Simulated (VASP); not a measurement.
**ZnGeP2: zone-centre modes, functional by functional**

Aim: the vibrations of ZnGeP2 at the zone centre, at several levels of theory. The starting structure is a cell with measured lattice constants from the literature and the atomic positions of a computed structure of the Materials Project.

Calculated with VASP 6.6.1; Kohn-Sham DFT with plane waves and PAW; LDA, PBEsol and PBE.

**1. Set-up**

The structure is tetragonal, space group I-42d (No. 122). Conventional cell: a = 5.465 Å, b = 5.465 Å, c = 10.771 Å, α = 90.00°, β = 90.00°, γ = 90.00°. Nearest to Ge lie 4 P at 2.34 Å. Nearest to Zn lie 4 P at 2.37 Å. P has 2 Ge at 2.34 Å and 2 Zn at 2.37 Å nearest. Farther neighbours are not listed.

Coordinates:

```xyz
8
Lattice="-2.7325 2.7325 5.3855 2.7325 -2.7325 5.3855 2.7325 2.7325 -5.3855" Properties=species:S:1:pos:R:3 pbc="T T T"
Ge    0.0000    0.0000    5.3855
Ge    2.7325    0.0000    2.6928
Zn    0.0000    0.0000    0.0000
Zn    0.0000    2.7325    2.6928
P     1.3662    4.0738   -1.3464
P     1.3912    1.3662    1.3464
P     1.3413    1.3662    6.7319
P     1.3662   -1.3413    4.0391
```

**2. Modes with LDA**

LDA, the lowest rung, knows the local density alone. The cell comes from a relaxation at this level, not shown (153.51 Å³).

File INCAR:

```
SYSTEM = ZnGeP2
PREC = Accurate
ENCUT = 450
EDIFF = 1E-08
NELM = 100
ISMEAR = 0
SIGMA = 0.03
LREAL = .FALSE.
ALGO = Normal
GGA = CA
NBANDS = 44
LORBIT = 11
LWAVE = .FALSE.
LCHARG = .FALSE.
KPAR = 8
IBRION = 6
NFREE = 2
POTIM = 0.015
NSW = 1
ISIF = 2
```

File POSCAR:

```
ZnGeP2
1.0
   -2.6877592822      2.6877592822      5.3122979170
    2.6877592822     -2.6877592822      5.3122979170
    2.6877592822      2.6877592822     -5.3122979170
Ge Zn P
2 2 4
Direct
    0.5000000000      0.5000000000      0.0000000000
    0.2500000000      0.7500000000      0.5000000000
    0.0000000000      0.0000000000      0.0000000000
    0.7500000000      0.2500000000      0.5000000000
    0.6242179803      0.1250000000      0.9992179803
    0.3750000000      0.3757820197      0.5007820197
    0.8750000000      0.8742179803      0.4992179803
    0.1257820197      0.6250000000      0.0007820197
```

File KPOINTS:

```
Automatic mesh
0
Gamma
6 6 6
0 0 0
```

The projector-augmented-wave data sets are Ge_d, Zn and P (LDA family, release 64).

Run with:

```
mpirun -np 8 vasp_std
```

What it wrote:

```text
[banner, memory and clock lines left out]
running    8 mpi-ranks, on    1 nodes
 distrk:  each k-point on    1 cores,    8 groups
 distr:  one band on    1 cores,    1 groups

 POSCAR found type information on POSCAR GeZnP
 POSCAR found :  3 types and       8 ions
|                                                                             |
|           W    W    AA    RRRRR   N    N  II  N    N   GGGG   !!!           |
|           W    W   A  A   R    R  NN   N  II  NN   N  G    G  !!!           |
|           W    W  A    A  R    R  N N  N  II  N N  N  G       !!!           |
|           W WW W  AAAAAA  RRRRR   N  N N  II  N  N N  G  GGG   !            |
|           WW  WW  A    A  R   R   N   NN  II  N   NN  G    G                |
|           W    W  A    A  R    R  N    N  II  N    N   GGGG   !!!           |
|                                                                             |
|     For optimal performance we recommend to set                             |
|       NCORE = 2 up to number-of-cores-per-socket                            |
|     NCORE specifies how many cores store one orbital (NPAR=cpu/NCORE).      |
|     This setting can greatly improve the performance of VASP for DFT.       |
|     The default, NCORE=1 might be grossly inefficient on modern             |
|     multi-core architectures or massively parallel machines. Do your        |
|     Unfortunately you need to use the default for GW and RPA                |
|     calculations (for HF NCORE is supported but not extensively tested      |
|     yet).                                                                   |
|                                                                             |

 LDA part: xc-table for (Slater(with rela. corr.)+CA(PZ))
 , standard interpolation
 POSCAR, INCAR and KPOINTS ok, starting setup
 FFT: planning ... GRIDC
 FFT: planning ... GRID_SOFT
 FFT: planning ... GRID
 WAVECAR not read
 entering main loop
       N       E                     dE             d eps       ncg     rms          rms(c)
DAV:   1     0.653093636394E+03    0.65309E+03   -0.31060E+04  3160   0.281E+03
DAV:   2     0.784173545219E+02   -0.57468E+03   -0.55770E+03  2640   0.766E+02
DAV:   3    -0.340422613887E+02   -0.11246E+03   -0.11045E+03  2904   0.198E+02
DAV:   4    -0.412206243144E+02   -0.71784E+01   -0.71469E+01  3232   0.559E+01
DAV:   5    -0.413852690971E+02   -0.16464E+00   -0.16448E+00  3140   0.911E+00    0.114E+01
DAV:   6    -0.400839790175E+02    0.13013E+01   -0.35095E+00  3560   0.374E+01    0.774E+00
DAV:   7    -0.399905364499E+02    0.93443E-01   -0.25609E+00  3156   0.912E+00    0.338E+00
DAV:   8    -0.399635312102E+02    0.27005E-01   -0.99377E-02  3164   0.209E+00    0.138E+00
DAV:   9    -0.399567544134E+02    0.67768E-02   -0.27905E-02  3248   0.972E-01    0.190E-01
DAV:  10    -0.399567170630E+02    0.37350E-04   -0.26307E-03  3140   0.490E-01    0.105E-01
DAV:  11    -0.399567392459E+02   -0.22183E-04   -0.33955E-04  3184   0.183E-01    0.589E-02
DAV:  12    -0.399567458270E+02   -0.65810E-05   -0.98178E-05  3144   0.161E-01    0.103E-02
DAV:  13    -0.399567436853E+02    0.21417E-05   -0.18635E-05  3332   0.621E-02    0.546E-03
DAV:  14    -0.399567440018E+02   -0.31655E-06   -0.48409E-06  3816   0.121E-02    0.275E-03
DAV:  15    -0.399567439289E+02    0.72878E-07   -0.98272E-07  3348   0.107E-02    0.751E-04
DAV:  16    -0.399567439154E+02    0.13544E-07   -0.13409E-07  3104   0.434E-03    0.345E-04
DAV:  17    -0.399567439175E+02   -0.21100E-08   -0.13020E-08  1716   0.730E-04
   1 F= -.39956744E+02 E0= -.39956744E+02  d E =-.253806E-15
[... from here on, the cycles between the ionic steps are left out ...]
   2 F= -.39955284E+02 E0= -.39955284E+02  d E =-.217220E-15
   3 F= -.39955284E+02 E0= -.39955284E+02  d E =-.217520E-15
   4 F= -.39955254E+02 E0= -.39955254E+02  d E =-.133068E-15
   5 F= -.39955254E+02 E0= -.39955254E+02  d E =-.131371E-15
   6 F= -.39955838E+02 E0= -.39955838E+02  d E =-.239067E-15
   7 F= -.39955838E+02 E0= -.39955838E+02  d E =-.239941E-15
   8 F= -.39955804E+02 E0= -.39955804E+02  d E =-.319244E-16
   9 F= -.39955804E+02 E0= -.39955804E+02  d E =-.319201E-16
  10 F= -.39955368E+02 E0= -.39955368E+02  d E =-.162161E-15
  11 F= -.39955368E+02 E0= -.39955368E+02  d E =-.161329E-15
  12 F= -.39955374E+02 E0= -.39955374E+02  d E =-.466705E-14
  13 F= -.39955339E+02 E0= -.39955339E+02  d E =-.180888E-17
  14 F= -.39955369E+02 E0= -.39955369E+02  d E =-.496961E-16
 Finite differences progress:
  Degree of freedom:   7/  7
  Displacement:        1/  2
  Total:              13/ 14
 bond charge predicted
       N       E                     dE             d eps       ncg     rms          rms(c)
DAV:   1    -0.399537301356E+02    0.16391E-02   -0.27533E-01 11516   0.184E+00    0.234E-01
DAV:   2    -0.399554822907E+02   -0.17522E-02   -0.20122E-02 11856   0.745E-01    0.106E-01
DAV:   3    -0.399553853058E+02    0.96985E-04   -0.52262E-04 13976   0.237E-01    0.595E-02
DAV:   4    -0.399553688458E+02    0.16460E-04   -0.16079E-04 12372   0.784E-02    0.172E-02
DAV:   5    -0.399553692255E+02   -0.37972E-06   -0.22467E-05 11988   0.110E-01    0.116E-02
DAV:   6    -0.399553693473E+02   -0.12185E-06   -0.35889E-06 11972   0.352E-02    0.607E-03
DAV:   7    -0.399553692628E+02    0.84505E-07   -0.87352E-07 11436   0.825E-03    0.277E-03
DAV:   8    -0.399553692573E+02    0.54933E-08   -0.20320E-07 11772   0.408E-03    0.472E-04
DAV:   9    -0.399553692562E+02    0.11096E-08   -0.35035E-08  8140   0.635E-03
  15 F= -.39955369E+02 E0= -.39955369E+02  d E =-.499164E-16
 Finite differences progress:
  Degree of freedom:   7/  7
  Displacement:        2/  2
  Total:              14/ 14
```

The job ended after 16 min (8 MPI ranks of Intel Xeon 6975P-C (Granite Rapids), shared host; peak memory 7.7 GiB).

Lines that name or quote the potential files are left out of all logs, and their timing lines are given in words.

(Part 1 of 3 ends here.)

[Lines on the potential files, build, host, timing and source positions are cut from VASP's logs without a mark.]

[Logs are printed without paths, hosts, clocks, repeated set-up lines and the standing remarks that a program may print on its own settings, such as how far it seeks lower states.]

[Hosts, paths, dates, database ids (printed as entryN), source tags and the programs' standing remarks are cut or masked in the printed files.]
